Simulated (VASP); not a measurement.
A run of VASP 6.6.1:

The input INCAR:

```
SYSTEM = TmSb
PREC = Accurate ; ENCUT = 520
EDIFF = 1E-7 ; ISMEAR = -1
SIGMA = 0.05 ; LREAL = .False.
LASPH = .True. ; NELM = 120
ALGO = Normal ; ISIF = 2
LWAVE = .False. ; LCHARG = .True.
ISPIN = 2 ; MAGMOM = 2 0
LORBIT = 11 ; LMAXMIX = 6
GGA = PE ; LELF = .True.
LVHAR = .True. ; NBANDS = 25
```

The input KPOINTS:

```
Automatic mesh
0
Gamma
  8 8 8
  0 0 0
```

The input POSCAR:

```
TmSb
1.0
    0.0000000000      3.0527000000      3.0527000000
    3.0527000000      0.0000000000      3.0527000000
    3.0527000000      3.0527000000      0.0000000000
Tm Sb
1 1
Direct
    0.5025260000      0.4926790000      0.5130520000
    0.0091830000      0.0053190000     -0.0088020000
```

Potentials or basis: VASP PAW PBE potentials, release 64 (Tm, Sb).

Run with:

```bash
$ cat potpaw_PBE.64/Tm/POTCAR potpaw_PBE.64/Sb/POTCAR > POTCAR
$ mpirun -np 1 vasp_std > vasp.out
```

Hardware: 1 thread of Intel(R) Xeon(R) Platinum 8488C (Sapphire Rapids), with other jobs on the host.

Problem. Estimate the wall time of this run.

Solution. It took 19 min on 1 thread of Intel(R) Xeon(R) Platinum 8488C (Sapphire Rapids), on a shared host, peak memory 0.69 GiB. Counts: scf iterations 45, k points 260.
